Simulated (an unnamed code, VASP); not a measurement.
## Al31O46 (amorphous Al2O3) in two plane-wave programs

Wanted: the spread between two codes on one cell, functional and k mesh. Of the first pair: The structure shown is the start of the unnamed-code relaxation below; VASP solves that cell, so the two are compared at the walk's first step.

Main program and level: unnamed code; plane waves, with VASP 6.6.1 beside it; PBE.

## (1) Set-up

The cell holds 154 atoms: 62 Al and 92 O. Cell: a = 12.259 Å, b = 12.259 Å, c = 12.259 Å, α = 90.0°, β = 90.0°, γ = 90.0°. It derives from Al2O3 (amorphous Al2O3). As first built, before any earlier steps moved the atoms or strained the cell (in the runner's words): 155 atoms (62 Al, 93 O) placed at random at 2.85 g/cm^3, melted at 5000 K for 10 ps at fixed volume with the Morse and Coulomb pair potential with partial charges (Pedone, Malavasi, Menziani, Cormack and Segre, J. Phys. Chem. B 110, 11780 (2006)). Quenched from 5000 K to 300 K at 20 K/ps and fixed volume, held 5 ps, then minimised at fixed cell. Nearest the centre at fractional (0.215, 0.483, 0.834): Al46 at 1.82 Å, Al30 at 1.86 Å, Al17 at 1.89 Å, O108 at 2.49 Å, O147 at 2.70 Å, O73 at 2.73 Å, O102 at 2.81 Å, O96 at 2.85 Å.

## (2) the unnamed code: relaxation, PBE

The unnamed code runs on its default PAW (the set named soft_2) files.

The two programs are compared at the cell with which this relaxation starts, whose forces are those of its first step.

Contents of input.yaml:

```yaml
crystal:
  lattice:
    - [12.2588, 0.0, 0.0]
    - [0.0, 12.2588, 0.0]
    - [0.0, 0.0, 12.2588]
  atoms:
    - { symbol: Al, position: [0.92874, 0.99827, 0.36978] }
    - { symbol: Al, position: [0.40254, 0.78038, 0.89873] }
[... 2 atom lines left out ...]
    - { symbol: Al, position: [0.23769, 0.62853, 0.01955] }
[... 4 atom lines left out ...]
    - { symbol: Al, position: [0.8419, 0.59958, 0.77055] }
[... 1 atom line left out ...]
    - { symbol: Al, position: [0.98772, 0.5834, 0.98894] }
[... 1 atom line left out ...]
    - { symbol: Al, position: [0.08584, 0.24068, 0.64348] }
[... 2 atom lines left out ...]
    - { symbol: Al, position: [0.07094, 0.46531, 0.78291], spin: 0.6 }
    - { symbol: Al, position: [0.32495, 0.21405, 0.66069] }
[... 5 atom lines left out ...]
    - { symbol: Al, position: [0.51577, 0.33657, 0.65386] }
[... 2 atom lines left out ...]
    - { symbol: Al, position: [0.13354, 0.84966, 0.70202] }
[... 1 atom line left out ...]
    - { symbol: Al, position: [0.2418, 0.36992, 0.21081] }
    - { symbol: Al, position: [0.26472, 0.61533, 0.77805], spin: 0.6 }
[... 6 atom lines left out ...]
    - { symbol: Al, position: [0.41825, 0.50777, 0.13443] }
    - { symbol: Al, position: [0.53725, 0.33282, 0.96724] }
[... 7 atom lines left out ...]
    - { symbol: Al, position: [0.28631, 0.39685, 0.93153], spin: 0.6 }
[... 4 atom lines left out ...]
    - { symbol: Al, position: [0.12812, 0.09457, 0.80045] }
[... 1 atom line left out ...]
    - { symbol: Al, position: [0.16892, 0.15736, 0.00654] }
    - { symbol: Al, position: [0.05234, 0.3533, 0.04214] }
    - { symbol: Al, position: [0.27484, 0.47707, 0.59732] }
[... 3 atom lines left out ...]
    - { symbol: Al, position: [0.05924, 0.64967, 0.64046] }
[... 1 atom line left out ...]
    - { symbol: Al, position: [0.48941, 0.58843, 0.61938] }
[... 2 atom lines left out ...]
    - { symbol: O, position: [0.35378, 0.58281, 0.66536] }
[... 7 atom lines left out ...]
    - { symbol: O, position: [0.19678, 0.21545, 0.73129] }
    - { symbol: O, position: [0.01824, 0.4488, 0.93294] }
[... 8 atom lines left out ...]
    - { symbol: O, position: [0.11611, 0.26384, 0.50601] }
[... 4 atom lines left out ...]
    - { symbol: O, position: [0.04479, 0.12732, 0.9176] }
[... 3 atom lines left out ...]
    - { symbol: O, position: [0.86683, 0.61663, 0.91972] }
    - { symbol: O, position: [0.55126, 0.47976, 0.69058] }
    - { symbol: O, position: [0.00843, 0.34807, 0.70587] }
[... 2 atom lines left out ...]
    - { symbol: O, position: [0.18115, 0.30547, 0.98056] }
[... 4 atom lines left out ...]
    - { symbol: O, position: [0.98719, 0.58257, 0.75276] }
    - { symbol: O, position: [0.30226, 0.49482, 0.04567] }
[... 3 atom lines left out ...]
    - { symbol: O, position: [0.10695, 0.43128, 0.16152] }
[... 1 atom line left out ...]
    - { symbol: O, position: [0.14429, 0.51291, 0.64566] }
[... 1 atom line left out ...]
    - { symbol: O, position: [0.27681, 0.70102, 0.13772] }
[... 7 atom lines left out ...]
    - { symbol: O, position: [0.13667, 0.70385, 0.51154] }
[... 5 atom lines left out ...]
    - { symbol: O, position: [0.25315, 0.51989, 0.45924] }
[... 1 atom line left out ...]
    - { symbol: O, position: [0.3506, 0.35643, 0.62445] }
[... 4 atom lines left out ...]
    - { symbol: O, position: [0.46611, 0.20005, 0.68827] }
[... 3 atom lines left out ...]
    - { symbol: O, position: [0.17326, 0.71487, 0.73224] }
[... 3 atom lines left out ...]
    - { symbol: O, position: [0.2534, 0.10638, 0.89926] }
[... 3 atom lines left out ...]
    - { symbol: O, position: [0.52027, 0.41726, 0.09008] }
[... 3 atom lines left out ...]
    - { symbol: O, position: [0.32098, 0.66233, 0.90437] }
    - { symbol: O, position: [0.10586, 0.65527, 0.98993] }
[... 1 atom line left out ...]
    - { symbol: O, position: [0.43224, 0.78979, 0.761] }
    - { symbol: O, position: [0.41788, 0.35914, 0.89511] }
[... 2 atom lines left out ...]
    - { symbol: O, position: [0.66072, 0.07579, 0.75014] }
magnetization:
  spin_polarized: true
kpoints:
  mp_grid: { grid: [1, 1, 1] }
hamiltonian:
  xc: pbe
scf:
  occupations: { method: fermi_dirac, width: 0.025 }
  lower_state_search: "off"
output:
  forces: true
  eigenvalues: true
relax:
  f_tol: 0.05
  max_steps: 90
```

Command:

```bash
dft run input.yaml --threads 4 --pin off --max-ram 8192MiB --backend cpu --events-out ev --progress --plain --runs-dir out
```

Numbers of over 12 decimals in the logs are rounded to 6 here.

Log:

```text
Engine: dft, aarch64-unknown-linux-gnu
Pseudopotentials: kind: paw
Pseudopotential: Al, paw, valence charge 3, recommended cutoff 420 eV (normal), Al.paw
Pseudopotential: O, paw, valence charge 6, recommended cutoff 420 eV (normal), O.paw
Functional definition: PBE
  parameter kappa = 0.804
  parameter beta = 0.066725
  exchange = pbe_x(kappa = kappa, mu = beta*pi^2/3)
  correlation = pbe_c(beta = beta)
Crystal: 154 atoms, lattice volume = 1842.230 Å³
Basis set: ecut = 420 eV, 36041 PW (Γ), exchange–correlation on 180×180×180 points (8 copies of the dense FFT grid, shifted against one another)
Bands: 524, of which v1, the nominal top of the filled ones, is band 369 counted from 1 (368 counted from 0)
Symmetry: 1 space group operations
Space group: P1 (ITA 1), of the structure as read, at distance tolerance 1.2e-4 Å
Magnetic group: BNS 1.1 (UNI 1), of the structure as read, at distance tolerance 1.2e-4 Å
k-points: 1
Non-local potential: Al, projectors of the file, l = 0: 2, l = 1: 2, l = 2: 1
Non-local potential: O, projectors of the file, l = 0: 2, l = 1: 2, l = 2: 1
PAW form: soft (Blöchl's): semilocal exchange-correlation on the pseudo side does not see the compensation charge
PAW one-centre angular grid: Al, 110 points (default); XC on 64 Gauss nodes
PAW one-centre angular grid: O, 110 points (default); XC on 64 Gauss nodes
Initial density: superposition of atomic densities (chi_scale 0.1, normalization cell, long waves kept (reshape's long-wave potential 0.19 eV rms))
Starting moments: Σ|m| = 1.8 μB on 3 of 154 sites
Initial wavefunctions: pseudopotential atomic-orbital guess
Functional: x = pbe(κ = 0.804, μ = 0.219515), c = pbe(β = 0.066725)
SCF iter   1: F=—  HF=-85818.289123 eV  |F-HF|=—  |Δ(HF+E_count)|=         —  Δρ=6.06e-2 (↑6.04e-2 ↓6.06e-2)  dr2=2.87e2  dr2_m=7.25e-2  M=0.000 μB ∫|m|=0.281 μB  β_m=0.30  ethr=3.10e-3  ⟨swp⟩=6.0  Hψ=4469  notcnv=0  defer=107
preconditioner: auto → Resta (q_TF=auto, 2.342 Å⁻¹)  ε∞=3.0  [insulator: Δε(μ)=2.565 eV  Ē_g=16.598 eV  σ=0.025 eV  W_gap=1.00  n_scr=388 (ndim 8)  ℏωp=23.5 eV  f_vac=0.033  D(μ)=0.00/eV (n_scr^D=0)  ε∞_Penn≈3.0]
spin=Collinear: Resta preconditioning applied to the charge; magnetization (m = ρ↑ − ρ↓) channel mixes plain (no charge-response kernel on spin).
SCF iter   2: F=—  HF=-85752.011426 eV  |F-HF|=—  |Δ(HF+E_count)|=    6.63e1  Δρ=2.64e-2 (↑2.63e-2 ↓2.64e-2)  dr2=6.15e1  dr2_m=3.58e-2  M=0.000 μB ∫|m|=0.250 μB  β_m=0.30  ethr=3.10e-3  ⟨swp⟩=2.0  Hψ=1959  notcnv=0  defer=295
SCF iter   3: F=—  HF=-85738.210682 eV  |F-HF|=—  |Δ(HF+E_count)|=    1.38e1  Δρ=1.57e-2 (↑1.57e-2 ↓1.57e-2)  dr2=1.01e1  dr2_m=1.75e-2  M=0.000 μB ∫|m|=0.210 μB  β_m=0.30  ethr=3.10e-3  ⟨swp⟩=2.0  Hψ=1802  notcnv=0  defer=295
SCF iter   4: F=—  HF=-85737.229632 eV  |F-HF|=—  |Δ(HF+E_count)|=   9.81e-1  Δρ=2.31e-3 (↑2.30e-3 ↓2.31e-3)  dr2=3.71e-1  dr2_m=8.30e-3  M=0.000 μB ∫|m|=0.163 μB  β_m=0.30  ethr=1.36e-3  ⟨swp⟩=4.0  Hψ=1368  notcnv=0  defer=295
SCF iter   5: F=—  HF=-85737.359111 eV  |F-HF|=—  |Δ(HF+E_count)|=   1.29e-1  Δρ=1.53e-3 (↑1.53e-3 ↓1.52e-3)  dr2=1.15e-1  dr2_m=4.41e-3  M=0.000 μB ∫|m|=0.122 μB  β_m=0.30  ethr=5.02e-5  ⟨swp⟩=3.0  Hψ=1848  notcnv=0  defer=295
SCF iter   6: F=—  HF=-85737.445690 eV  |F-HF|=—  |Δ(HF+E_count)|=   8.66e-2  Δρ=8.39e-4 (↑8.39e-4 ↓8.38e-4)  dr2=3.48e-2  dr2_m=2.39e-3  M=0.000 μB ∫|m|=0.100 μB  β_m=0.30  ethr=1.55e-5  ⟨swp⟩=3.0  Hψ=1327  notcnv=0  defer=295
Mixer restart at iter 6: flushing history
spin-set hold released at iteration 6 (site moments contracting): the magnetisation degrees of freedom join the quasi-Newton model from the next iteration; the mixer history was flushed
SCF iter   7: F=—  HF=-85737.467035 eV  |F-HF|=—  |Δ(HF+E_count)|=   2.13e-2  Δρ=6.19e-4 (↑6.19e-4 ↓6.19e-4)  dr2=2.20e-2  dr2_m=1.33e-3  M=0.000 μB ∫|m|=0.075 μB  β_m=0.65  ethr=4.71e-6  ⟨swp⟩=1.5  Hψ=906  notcnv=0  defer=295
SCF iter   8: F=—  HF=-85737.501863 eV  |F-HF|=—  |Δ(HF+E_count)|=   3.48e-2  Δρ=1.81e-4 (↑1.75e-4 ↓1.81e-4)  dr2=2.82e-3  dr2_m=4.04e-5  M=0.000 μB ∫|m|=0.011 μB  β_m=0.63  ethr=2.98e-6  ⟨swp⟩=3.0  Hψ=1336  notcnv=0  defer=295
SCF iter   9: F=—  HF=-85737.503124 eV  |F-HF|=—  |Δ(HF+E_count)|=   1.26e-3  Δρ=7.20e-5 (↑7.20e-5 ↓7.00e-5)  dr2=4.26e-4  dr2_m=1.94e-5  M=0.000 μB ∫|m|=0.004 μB  β_m=0.77  ethr=3.82e-7  ⟨swp⟩=2.0  Hψ=1631  notcnv=0  defer=295
SCF iter  10: F=—  HF=-85737.503345 eV  |F-HF|=—  |Δ(HF+E_count)|=   2.21e-4  Δρ=3.96e-5 (↑3.96e-5 ↓3.82e-5)  dr2=8.45e-5  dr2_m=7.30e-7  M=0.000 μB ∫|m|=0.002 μB  β_m=0.67  ethr=5.77e-8  ⟨swp⟩=2.0  Hψ=1341  notcnv=0  defer=295
iter 11 did not close the SCF: its close was put off for a magnetic moment that had not settled (scf_convergence_deferred on its scf_iter line)
[...]
- { symbol: Al, position: [0.842024, 0.233045, 0.401291] }
    - { symbol: Al, position: [0.546638, 0.233982, 0.421082] }
    - { symbol: Al, position: [0.251480, 0.206320, 0.423160] }
    - { symbol: Al, position: [0.128876, 0.095884, 0.800917] }
    - { symbol: Al, position: [0.113943, 0.839226, 0.469433] }
    - { symbol: Al, position: [0.170902, 0.158719, 0.00657001] }
    - { symbol: Al, position: [0.052984, 0.351959, 0.043297] }
    - { symbol: Al, position: [0.279853, 0.475881, 0.599618] }
    - { symbol: Al, position: [0.325075, 0.961387, 0.074797] }
    - { symbol: Al, position: [0.314179, 0.960595, 0.329545] }
    - { symbol: Al, position: [0.215874, 0.734317, 0.269052] }
    - { symbol: Al, position: [0.058570, 0.652418, 0.643398] }
    - { symbol: Al, position: [0.530657, 0.974213, 0.476398] }
    - { symbol: Al, position: [0.490700, 0.589207, 0.619775] }
    - { symbol: Al, position: [0.720847, 0.674952, 0.560472] }
    - { symbol: O, position: [0.549178, 0.939508, 0.621116] }
    - { symbol: O, position: [0.355921, 0.583492, 0.666391] }
    - { symbol: O, position: [0.728638, 0.544467, 0.494918] }
    - { symbol: O, position: [0.332560, 0.881988, 0.201025] }
    - { symbol: O, position: [0.874679, 0.360091, 0.501223] }
    - { symbol: O, position: [0.188999, 0.857688, 0.345633] }
    - { symbol: O, position: [0.481770, 0.552362, 0.472774] }
    - { symbol: O, position: [0.562925, 0.349749, 0.511945] }
    - { symbol: O, position: [0.701980, 0.249042, 0.383234] }
    - { symbol: O, position: [0.197575, 0.215569, 0.730918] }
    - { symbol: O, position: [0.018002, 0.448702, 0.934407] }
    - { symbol: O, position: [0.552421, 0.111256, 0.490217] }
    - { symbol: O, position: [0.535866, 0.830480, 0.189641] }
    - { symbol: O, position: [0.606879, 0.902041, 0.379674] }
    - { symbol: O, position: [0.863346, 0.998009, 0.843278] }
    - { symbol: O, position: [0.620628, 0.471513, 0.302677] }
    - { symbol: O, position: [0.185673, 0.292943, 0.320160] }
    - { symbol: O, position: [0.823550, 0.928419, 0.287007] }
    - { symbol: O, position: [0.890884, 0.107055, 0.468996] }
    - { symbol: O, position: [0.117554, 0.266320, 0.506173] }
    - { symbol: O, position: [0.344533, 0.473787, 0.257966] }
    - { symbol: O, position: [0.050262, 0.464214, 0.376173] }
    - { symbol: O, position: [0.278026, 0.134973, 0.545969] }
    - { symbol: O, position: [0.429427, 0.048699, 0.280871] }
[...]
- { symbol: O, position: [0.317199, 0.661192, 0.900259] }
    - { symbol: O, position: [0.104286, 0.655492, 0.989750] }
    - { symbol: O, position: [0.211150, 0.046316, 0.104387] }
    - { symbol: O, position: [0.431782, 0.792939, 0.759189] }
    - { symbol: O, position: [0.416928, 0.360663, 0.893254] }
    - { symbol: O, position: [0.882112, 0.073929, 0.077465] }
    - { symbol: O, position: [0.827851, 0.955717, 0.633922] }
    - { symbol: O, position: [0.661224, 0.075662, 0.751097] }
```

The job ended after 7.7 min (4 threads of Arm Neoverse V2, shared host; peak memory 4.7 GiB).

## (3) VASP: single point, PBE, start cell, pair 1

The same cell, functional, mesh and smearing now go to VASP, with its own data sets.

Lines of VASP's logs that name or quote its potential files are left out.

Contents of INCAR:

```
SYSTEM = Al31O46
PREC = Accurate
ENCUT = 520
EDIFF = 1E-06
NELM = 200
ISMEAR = -1
SIGMA = 0.025
LREAL = Auto
ALGO = Normal
GGA = PE
NBANDS = 476
ISPIN = 2
MAGMOM = -0 0 -0 -0 -0 0 -0 -0 -0 -0 -0 -0 0 0 -0 -0 -0 0 -0 -0 0 -0 -0 -0 -0 0 -0 0 -0 0 -0 -0 0 0 -0 -0 0 0 0 -0 -0 -0 -0 0 -0 0 -0 0 -0 -0 -0 -0 -0 0 0 -0 -0 -0 -0 -0 0 -0 0 0 -0 0 -0 0 0 -0 -0 -0 -0 0 -0 0 0 -0 -0 0 0 0 0 -0 -0 -0 0 0 -0 0 -0 -0 -0 0 0 -0 0 0 -0 0 0 0 -0 0 0 0 0 -0 0 0 0 -0 0 0 -0 -0 0 -0 0 0 0 -0 0 -0 -0 0 -0 0 0 0 0 0 -0 -0 0 -0 -0 -0 -0 0 -0 0 0 0 0 0 0 0 0 0 -0 0 0 0
LORBIT = 11
LWAVE = .FALSE.
LCHARG = .FALSE.
ISIF = 2
LASPH = .TRUE.
GGA_COMPAT = .FALSE.
```

Contents of POSCAR:

```
Al31O46
1.0
   12.2588000000      0.0000000000      0.0000000000
    0.0000000000     12.2588000000      0.0000000000
    0.0000000000      0.0000000000     12.2588000000
Al O
62 92
Direct
    0.9287369074      0.9982706301      0.3697833393
    0.4025434790      0.7803781773      0.8987339707
[... 2 atom lines left out ...]
    0.2376904754      0.6285280778      0.0195533005
[... 4 atom lines left out ...]
    0.8419013280      0.5995774464      0.7705485039
[... 1 atom line left out ...]
    0.9877231050      0.5834013117      0.9889385584
[... 1 atom line left out ...]
    0.0858403759      0.2406760858      0.6434806017
[... 2 atom lines left out ...]
    0.0709367964      0.4653065553      0.7829069730
    0.3249502398      0.2140503149      0.6606927269
[... 5 atom lines left out ...]
    0.5157682644      0.3365663850      0.6538568212
[... 2 atom lines left out ...]
    0.1335367246      0.8496590205      0.7020181421
[... 1 atom line left out ...]
    0.2418018077      0.3699220152      0.2108118250
    0.2647241166      0.6153293960      0.7780533168
[... 6 atom lines left out ...]
    0.4182464842      0.5077740072      0.1344340392
    0.5372467126      0.3328221359      0.9672398603
[... 7 atom lines left out ...]
    0.2863086110      0.3968496101      0.9315267400
[... 4 atom lines left out ...]
    0.1281202075      0.0945687996      0.8004535517
[... 1 atom line left out ...]
    0.1689235488      0.1573563481      0.0065422390
    0.0523379124      0.3532972232      0.0421411557
    0.2748392991      0.4770695337      0.5973178451
[... 3 atom lines left out ...]
    0.0592390772      0.6496720723      0.6404623617
[... 1 atom line left out ...]
    0.4894116879      0.5884262734      0.6193836265
[... 2 atom lines left out ...]
    0.3537785101      0.5828139785      0.6653587627
[... 7 atom lines left out ...]
    0.1967810879      0.2154533886      0.7312869123
    0.0182399582      0.4487959670      0.9329379711
[... 8 atom lines left out ...]
    0.1161125069      0.2638431168      0.5060120077
[... 4 atom lines left out ...]
    0.0447923125      0.1273207818      0.9176020491
[... 3 atom lines left out ...]
    0.8668303586      0.6166264235      0.9197229745
    0.5512611349      0.4797614775      0.6905814598
    0.0084265997      0.3480683264      0.7058684374
[... 2 atom lines left out ...]
    0.1811514993      0.3054703560      0.9805609032
[... 4 atom lines left out ...]
    0.9871928737      0.5825692564      0.7527572030
    0.3022563383      0.4948200476      0.0456733122
[... 3 atom lines left out ...]
    0.1069517408      0.4312820178      0.1615166248
[... 1 atom line left out ...]
    0.1442881848      0.5129131726      0.6456586289
[... 1 atom line left out ...]
    0.2768133912      0.7010229386      0.1377214736
[... 7 atom lines left out ...]
    0.1366691683      0.7038535583      0.5115427285
[... 5 atom lines left out ...]
    0.2531487584      0.5198877541      0.4592374458
[... 1 atom line left out ...]
    0.3505971221      0.3564296669      0.6244493751
[... 4 atom lines left out ...]
    0.4661059810      0.2000522074      0.6882729142
[... 3 atom lines left out ...]
    0.1732632884      0.7148660554      0.7322413287
[... 3 atom lines left out ...]
    0.2534016380      0.1063807224      0.8992560446
[... 3 atom lines left out ...]
    0.5202711522      0.4172594381      0.0900822266
[... 3 atom lines left out ...]
    0.3209775835      0.6623323653      0.9043707378
    0.1058586485      0.6552680523      0.9899337619
[... 1 atom line left out ...]
    0.4322364342      0.7897918230      0.7609961823
    0.4178794009      0.3591379254      0.8951120827
[... 2 atom lines left out ...]
    0.6607171991      0.0757904526      0.7501386759
```

Contents of KPOINTS:

```
Automatic mesh
0
Gamma
1 1 1
0 0 0
```

PAW data sets: Al and O (PBE family, release 64).

Command:

```bash
export OMP_NUM_THREADS=3
mpirun -np 1 vasp_gam
```

Log:

```text
[banner, memory and clock lines left out]
running    1 mpi-ranks, on    1 nodes
[...]
Offloading initialized ...    1 GPUs detected
[...]
LDA part: xc-table for (Slater+PW92), standard interpolation
 POSCAR, INCAR and KPOINTS ok, starting setup
[...]
entering main loop
       N       E                     dE             d eps       ncg     rms          rms(c)
DAV:   1     0.634217701012E+04    0.63422E+04   -0.42666E+05  1928   0.151E+03
DAV:   2    -0.693157793420E+03   -0.70353E+04   -0.67854E+04  2352   0.359E+02
DAV:   3    -0.128151939679E+04   -0.58836E+03   -0.58402E+03  2248   0.109E+02
DAV:   4    -0.129335928047E+04   -0.11840E+02   -0.11788E+02  2256   0.170E+01
[...]
DAV:  17    -0.112802847338E+04    0.31570E-07   -0.10209E-04  2272   0.198E-02    0.153E-02
DAV:  18    -0.112802847226E+04    0.11296E-05   -0.19573E-05  2152   0.818E-03    0.961E-03
DAV:  19    -0.112802847305E+04   -0.79609E-06   -0.88661E-06  2096   0.655E-03
   1 F= -.11280285E+04 E0= -.11280285E+04  d E =-.195363E-11  mag=    -0.0000
```

From OUTCAR (step 3):

```text
 magnetization (x)
# of ion       s       p       d       tot
------------------------------------------
    1       -0.000   0.000   0.000   0.000
    2        0.000   0.000   0.000   0.000
    3        0.000   0.000   0.000   0.000
    4       -0.000  -0.000   0.000  -0.000
    5       -0.000  -0.000   0.000  -0.000
    6        0.000   0.000   0.000   0.000
    7        0.000   0.000   0.000   0.000
    8       -0.000  -0.000   0.000  -0.000
    9       -0.000  -0.000   0.000  -0.000
   10        0.000   0.000   0.000   0.000
   11        0.000   0.000   0.000   0.000
   12        0.000   0.000   0.000   0.000
   13        0.000  -0.000   0.000  -0.000
[...]
--------------------------------------------------
tot         -0.000  -0.000   0.000  -0.000

[... 1 further part left out ...]
```

The run ends at a pressure of -0.89 GPa, with forces up to 0.66 eV/Å.

## (4) Side by side

Known differences besides the potentials themselves: the cutoff is 420 eV in the unnamed code and 520 eV in VASP (PREC = Accurate, projectors in real space). Total energies have different zeros and are not compared.

Forces on 10 of the 154 atoms, those with the largest forces and the largest differences (eV/Å; atoms numbered as in POSCAR):

| atom | unnamed code x, y, z | VASP x, y, z |
| --- | --- | --- |
| Al2 | 0.073, 0.098, -0.002 | 0.027, 0.090, 0.005 |
| Al12 | -0.043, 0.053, 0.013 | -0.083, 0.058, 0.010 |
| Al17 | 0.134, -0.009, 0.065 | 0.129, -0.016, 0.072 |
| Al30 | -0.216, -0.202, 0.177 | -0.212, -0.203, 0.168 |
| Al45 | 0.005, 0.014, 0.006 | 0.039, -0.004, -0.004 |
| Al46 | -0.181, 0.223, -0.591 | -0.208, 0.223, -0.590 |
| Al55 | 0.176, -0.110, -0.027 | 0.187, -0.115, -0.035 |
| Al59 | -0.073, 0.145, 0.028 | -0.079, 0.149, 0.035 |
| O73 | 0.139, 0.038, -0.042 | 0.148, 0.039, -0.046 |
| O108 | 0.191, -0.189, 0.461 | 0.188, -0.191, 0.468 |

The forces differ by 9.7 meV/Å r.m.s., which is 18.7 % of the r.m.s. force of 0.052 eV/Å (both taken over all components). Moments aren't recorded for both runs of this pair, so they may hold unlike magnetic states.

## (5) the unnamed code: relaxation, PBE

This run makes the geometry at which the two programs are then compared.

The structure compared here is the end of the unnamed-code relaxation.

This is the run of step 2 again, met here at its other cell.

(Part 1 of 2 ends here.)

[Lines on the potential files, build, host, timing and source positions are cut from VASP's logs without a mark.]

[Logs are printed without paths, hosts, clocks, repeated set-up lines and the standing remarks that a program may print on its own settings, such as how far it seeks lower states.]

[Hosts, paths, dates, database ids (printed as entryN), source tags and the programs' standing remarks are cut or masked in the printed files.]

[VASP runs that did not converge can be left out without a line of their own.]
